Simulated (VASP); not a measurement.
# Gap, carriers and strain in TlBr (Fm-3m), part 8 of 8

Aim: the gap of TlBr, the masses at its band edges and their response to strain. The start is a computed cell from the Materials Project.

VASP 6.6.1, plane waves and PAW; the level of theory is named at each step.

So far. Step 16 (Bands of the strained cell, strain along x 0.5 %): The run ends at a pressure of -2.44 GPa. Step 18 (Orbitals for bands with HSE06): At this level the gap is 2.18 eV on the k-mesh of the self-consistent run, which can miss the band edges.

## Step 19: Bands with HSE06

This step: HSE06; plane waves and PAW (Tl_d, Br) (VASP 6.6.1).

A quarter of screened exact exchange corrects much of the semilocal gap error; its cost forces a coarser mesh.

Input file INCAR:

```
SYSTEM = TlBr
PREC = Accurate
ENCUT = 400
EDIFF = 1E-06
NELM = 100
ISMEAR = 0
SIGMA = 0.02
LREAL = .FALSE.
ALGO = Normal
LHFCALC = .TRUE.
AEXX = 0.25
GGA = PE
HFSCREEN = 0.2
LASPH = .TRUE.
NBANDS = 16
PRECFOCK = Fast
LORBIT = 11
LWAVE = .FALSE.
LCHARG = .FALSE.
KPAR = 4
ISIF = 2
```

Input file POSCAR:

```
TlBr
1.0
    0.0000000000      3.3420420000      3.3420420000
    3.3420420000      0.0000000000      3.3420420000
    3.3420420000      3.3420420000      0.0000000000
Tl Br
1 1
Direct
    0.0000000000      0.0000000000      0.0000000000
    0.5000000000      0.5000000000      0.5000000000
```

Input file KPOINTS:

```
Automatic mesh
0
Gamma
4 4 4
0 0 0
```

Input file KPOINTS_OPT:

```
Line mode
8
Line-mode
Reciprocal
  0.00000000   0.00000000   0.00000000 GAMMA
  0.50000000   0.00000000   0.50000000 X

  0.50000000   0.00000000   0.50000000 X
  0.50000000   0.25000000   0.75000000 W

  0.50000000   0.25000000   0.75000000 W
  0.37500000   0.37500000   0.75000000 K

  0.37500000   0.37500000   0.75000000 K
  0.00000000   0.00000000   0.00000000 GAMMA

  0.00000000   0.00000000   0.00000000 GAMMA
  0.50000000   0.50000000   0.50000000 L

  0.50000000   0.50000000   0.50000000 L
  0.62500000   0.25000000   0.62500000 U

  0.62500000   0.25000000   0.62500000 U
  0.50000000   0.25000000   0.75000000 W

  0.50000000   0.25000000   0.75000000 W
  0.50000000   0.50000000   0.50000000 L

  0.50000000   0.50000000   0.50000000 L
  0.37500000   0.37500000   0.75000000 K

  0.62500000   0.25000000   0.62500000 U
  0.50000000   0.00000000   0.50000000 X
```

The projector-augmented-wave data sets are Tl_d and Br (LDA family, release 64).

The run starts from files that an earlier step left in the folder.

Launch:

```console
> mpirun -np 4 vasp_std
```

The program printed:

```text
[banner, memory and clock lines left out]
running    4 mpi-ranks, on    1 nodes
 distrk:  each k-point on    1 cores,    4 groups
 distr:  one band on    1 cores,    1 groups

 POSCAR found type information on POSCAR TlBr
 POSCAR found :  2 types and       2 ions
 [... a notice as in an earlier step ...]

 LDA part: xc-table for (Slater+PW92), standard interpolation
 found WAVECAR, reading the header
 POSCAR, INCAR and KPOINTS ok, starting setup
 FFT: planning ... GRIDC
 FFT: planning ... GRID_SOFT
 FFT: planning ... GRID
 reading WAVECAR
 the WAVECAR file was read successfully
 initial charge from wavefunction
 entering main loop
       N       E                     dE             d eps       ncg     rms          rms(c)
DAV:   1    -0.670989447713E+01   -0.67099E+01   -0.35235E-01   256   0.419E+00    0.886E-01
DAV:   2    -0.671100370997E+01   -0.11092E-02   -0.27575E-02   280   0.834E-01    0.477E-01
DAV:   3    -0.670959056718E+01    0.14131E-02   -0.31057E-03   328   0.386E-01    0.234E-01
DAV:   4    -0.670939417158E+01    0.19640E-03   -0.66625E-04   280   0.167E-01    0.132E-01
DAV:   5    -0.670935921387E+01    0.34958E-04   -0.82394E-05   296   0.626E-02    0.782E-02
DAV:   6    -0.670934473166E+01    0.14482E-04   -0.95761E-06   312   0.249E-02    0.445E-02
DAV:   7    -0.670934015918E+01    0.45725E-05   -0.36748E-06   296   0.143E-02    0.245E-02
DAV:   8    -0.670933920432E+01    0.95486E-06   -0.13630E-06   288   0.832E-03
   1 F= -.67093392E+01 E0= -.67093392E+01  d E =-.150534E-26
 Start KPOINTS_OPT (optional k-point list driver)
k-point batch [1-8\80]
       N       E                     dE             ncg
DAV:   1    -0.267982152606E+03   -0.23913E+04      264
DAV:   2    -0.113079973089E+04   -0.86282E+03      320
DAV:   3    -0.117328102245E+04   -0.42481E+02      304
DAV:   4    -0.117391411470E+04   -0.63309E+00      344
DAV:   5    -0.117391821674E+04   -0.41020E-02      336
DAV:   6    -0.117391826926E+04   -0.52522E-04      320
DAV:   7    -0.117391827043E+04   -0.11637E-05      304
DAV:   8    -0.117391827047E+04   -0.44455E-07      256
[...]
k-point batch [73-80\80]
       N       E                     dE             ncg
DAV:   1    -0.324083480426E+03   -0.46476E+04      272
DAV:   2    -0.115167231821E+04   -0.82759E+03      328
DAV:   3    -0.118917044814E+04   -0.37498E+02      320
DAV:   4    -0.118963865131E+04   -0.46820E+00      352
DAV:   5    -0.118964164025E+04   -0.29889E-02      328
DAV:   6    -0.118964168001E+04   -0.39762E-04      328
DAV:   7    -0.118964168098E+04   -0.96619E-06      312
```

The job ended after 11 min (4 MPI ranks of AMD EPYC 7R43, shared host; peak memory 1.1 GiB).

OUTCAR, selected parts (step 19):

```text
   k-points           NKPTS =      8   k-points in BZ     NKDIM =     64   number of bands    NBANDS=     16

   NELECT =      20.0000    total number of electrons

  exchange ACFDT corr.  =         0.00000000  see jH, gK, PRB 81, 115126

 E-fermi :   1.0886

 k-point     1 :       0.0000    0.0000    0.0000
  band No.  band energies     occupation
    ...
      6     -10.4379      2.00000
      7      -3.3336      2.00000
      8      -1.0045      2.00000
      9      -1.0045      2.00000
     10      -1.0045      2.00000
     11       8.1567      0.00000
     12       8.1567      0.00000
     13       8.1567      0.00000
     14       9.9717      0.00000
     15       9.9717      0.00000
    ...

  Total        0.2380408      0.2380408      0.2380408      0.0000000     -0.0000000      0.0000000
  in kB        5.1085337      5.1085337      5.1085337      0.0000000     -0.0000000      0.0000000
  external PRESSURE =       5.1085337 kB  Pullay stress =       0.0000000 kB

 POSITION                                       TOTAL-FORCE (eV/Angst)
 -----------------------------------------------------------------------------------
      0.00000      0.00000      0.00000        -0.000000     -0.000000     -0.000000
      3.34204      3.34204      3.34204         0.000000      0.000000      0.000000
 -----------------------------------------------------------------------------------
    total drift:                               -0.000006     -0.000010     -0.000008

  FREE ENERGIE OF THE ION-ELECTRON SYSTEM (eV)
  ---------------------------------------------------
  free  energy   TOTEN  =        -6.7093392043 eV

  energy  without entropy=       -6.7093392043  energy(sigma->0) =       -6.70933920

[... 7 parts as in an earlier step ...]

[... 9 further parts left out ...]
```

The k-mesh is coarse for exact exchange; levels may shift by about 0.1 eV on a finer one.

Numbers from this step:

| Item | Value |
| --- | --- |
| SCF cycles | 8 |
| free energy (TOTEN) | -6.709 eV |
| Fermi energy | 1.089 eV |
| pressure | 0.5109 GPa |
| least gap on mesh and path | 2.897 eV |
| least direct gap on mesh and path | 2.897 eV |
| valence top at k | 0.5, 0.5, 0.5 |
| least direct gap at k | 0.5, 0.5, 0.5 |

The electronic bands at the labelled points (eV, zero at the valence-band top; v1 is the highest filled band, c1 the lowest empty one):

| point | v4 | v3 | v2 | v1 | c1 | c2 | c3 | c4 |
| --- | --- | --- | --- | --- | --- | --- | --- | --- |
| Γ | -4.27 | -1.95 | -1.95 | -1.95 | 7.22 | 7.22 | 7.22 | 9.03 |
| 0.43 of the way | -4.77 | -2.15 | -2.15 | -1.09 | 4.54 | 6.72 | 6.72 | 7.60 |
| X | -3.97 | -3.34 | -2.49 | -2.49 | 6.09 | 6.63 | 6.93 | 6.93 |
| 0.43 of the way | -4.30 | -3.25 | -2.59 | -1.87 | 6.00 | 6.03 | 6.13 | 7.88 |
| W | -4.62 | -2.93 | -2.93 | -1.00 | 4.75 | 5.90 | 5.90 | 9.93 |
| 0.43 of the way | -4.65 | -3.05 | -2.65 | -1.15 | 4.84 | 5.92 | 5.92 | 9.04 |
| K | -4.70 | -3.11 | -2.23 | -1.49 | 4.96 | 5.94 | 6.06 | 8.34 |
| 0.43 of the way | -5.13 | -2.42 | -1.77 | -0.53 | 3.78 | 5.30 | 5.95 | 9.96 |
| Γ | -4.27 | -1.95 | -1.95 | -1.95 | 7.22 | 7.22 | 7.22 | 9.03 |
| 0.43 of the way | -4.88 | -1.89 | -1.89 | -1.15 | 4.94 | 6.09 | 6.09 | 8.77 |
| L | -5.52 | -1.80 | -1.80 | 0.00 | 2.90 | 5.01 | 5.01 | 9.81 |
| 0.57 of the way | -5.19 | -2.50 | -2.00 | -0.77 | 3.88 | 5.47 | 5.62 | 9.48 |
| U | -4.70 | -3.11 | -2.23 | -1.49 | 4.96 | 5.94 | 6.06 | 8.34 |
| 0.43 of the way | -4.67 | -3.07 | -2.51 | -1.25 | 4.89 | 5.93 | 5.96 | 8.77 |
| W | -4.62 | -2.93 | -2.93 | -1.00 | 4.75 | 5.90 | 5.90 | 9.93 |
| 0.43 of the way | -5.09 | -2.55 | -2.27 | -0.79 | 4.04 | 5.61 | 5.69 | 9.90 |
| L | -5.52 | -1.80 | -1.80 | 0.00 | 2.90 | 5.01 | 5.01 | 9.81 |
| 0.57 of the way | -5.19 | -2.50 | -2.00 | -0.77 | 3.88 | 5.47 | 5.62 | 9.48 |
| K | -4.70 | -3.11 | -2.23 | -1.49 | 4.96 | 5.94 | 6.06 | 8.34 |
| jump to U | -4.70 | -3.11 | -2.23 | -1.49 | 4.96 | 5.94 | 6.06 | 8.34 |
| 0.57 of the way | -4.18 | -3.30 | -2.44 | -2.22 | 6.06 | 6.09 | 6.72 | 7.34 |
| X | -3.97 | -3.34 | -2.49 | -2.49 | 6.09 | 6.63 | 6.93 | 6.93 |

Of the projections kept (Tl, Br), the largest for each band there; the rest of the weight can lie on other orbitals:

| point | v4 | v3 | v2 | v1 | c1 | c2 | c3 | c4 |
| --- | --- | --- | --- | --- | --- | --- | --- | --- |
| Γ | Tl 0.90 | Br 0.98 | Br 0.97 | Br 0.98 | Tl 0.91 | Tl 0.91 | Tl 0.91 | Br 0.58 |
| X | Tl 0.98 | Br 0.90 | Br 0.94 | Br 0.94 | Br 0.58 | Tl 0.52 | Tl 0.70 | Tl 0.70 |
| W | Tl 0.83 | Br 0.92 | Br 0.92 | Br 0.73 | Tl 0.88 | Br 0.53 | Br 0.53 | Tl 0.72 |
| K | Tl 0.80 | Br 0.91 | Br 0.95 | Br 0.65 | Tl 0.63 | Br 0.55 | Tl 0.75 | Tl 0.68 |
| Γ | Tl 0.90 | Br 0.98 | Br 0.97 | Br 0.98 | Tl 0.91 | Tl 0.91 | Tl 0.91 | Br 0.58 |
| L | Tl 0.73 | Br 0.97 | Br 0.97 | Br 0.59 | Tl 0.78 | Tl 0.90 | Tl 0.90 | Br 0.58 |

The electronic bands as a text plot (rows in eV, shown from -5.5 to 6.9 only):

```
    6.6 | +++++++++            +++ ++                          ++
    6.1 |        ++++++++++ ++++     +        ++++++         ++++
    5.6 |       +   +     ++  ++    + +     ++      ++    +++
    5.1 |  +   +     + +++ +++       + ++++++  ++     +++++   +
    4.6 |   +++       +       +               +  ++++        +
    4.0 |                 + ++        +      +             ++
    3.5 |                  +           +    +        ++   +
    3.0 |                               ++++           +++
    2.5 |
    2.0 |
    1.5 |
    0.9 |
    0.4 |
   -0.1 |                               ****          ****
   -0.6 |                  ****       **    *        *    **
   -1.1 |  ****      **** *    *     *       ** *****       **
   -1.6 | *        **    * ******* *********   *      ****    *
   -2.2 |*******  *     *** *********      *****     **   ******
   -2.7 |       ********  **                 *  *****      **  **
   -3.2 |        *********                    ****           ****
   -3.7 |        *
   -4.2 |**     * ***           ****                           **
   -4.7 |  *****     ******   **    **        *******        **
   -5.3 |                  ***        ********       ********
         Γ       X    W  K        Γ      L     U  W     L   K|U X
```

At this level the gap is 2.90 eV.

## Step 20: Results

- gap, LDA: 1.93 eV
- gap with spin-orbit coupling: 1.75 eV
- gap, HSE06 without spin-orbit coupling: 2.90 eV
- electron masses, over the table's valid entries, with spin-orbit coupling: 0.30 to 0.30 electron masses
- hole masses, over the table's valid entries, with spin-orbit coupling: 0.38 to 0.38 electron masses
- mean electronic dielectric constant: 5.12

In this Fm-3m structure the LDA gap is 1.93 eV and direct. Spin-orbit coupling changes the gap by -183 meV on the same mesh. HSE06, on a coarser mesh, gives 2.90 eV, 0.97 eV more. The masses of the two step lengths differ by up to 1 %, so the edges with valid masses are near parabolic there; other directions were not tested. The strain series leaves spin-orbit coupling out, which matters to this gap, so its slopes would differ with it. An edge lies off the Cartesian axes of reciprocal space, where x, y and z need not be principal axes, so masses along them can mix longitudinal and transverse values. Stretching all axes by 0.5 % moves the gap by +50 meV. Where a small direct gap sets a mass, a semilocal functional that makes the gap too small makes the mass too light; phonons, excitons and temperature are left out.

[Lines on the potential files, build, host, timing and source positions are cut from VASP's logs without a mark.]

[Logs are printed without paths, hosts, clocks, repeated set-up lines and the standing remarks that a program may print on its own settings, such as how far it seeks lower states.]

[Hosts, paths, dates, database ids (printed as entryN), source tags and the programs' standing remarks are cut or masked in the printed files.]

[In band tables of VASP the shares of atoms and orbitals are scaled to a sum of 1 inside the atoms' spheres.]

[Gaps and slopes under strain along one axis are those of the sampled path and mesh points; where strain splits equal valleys, another of them can be the edge.]
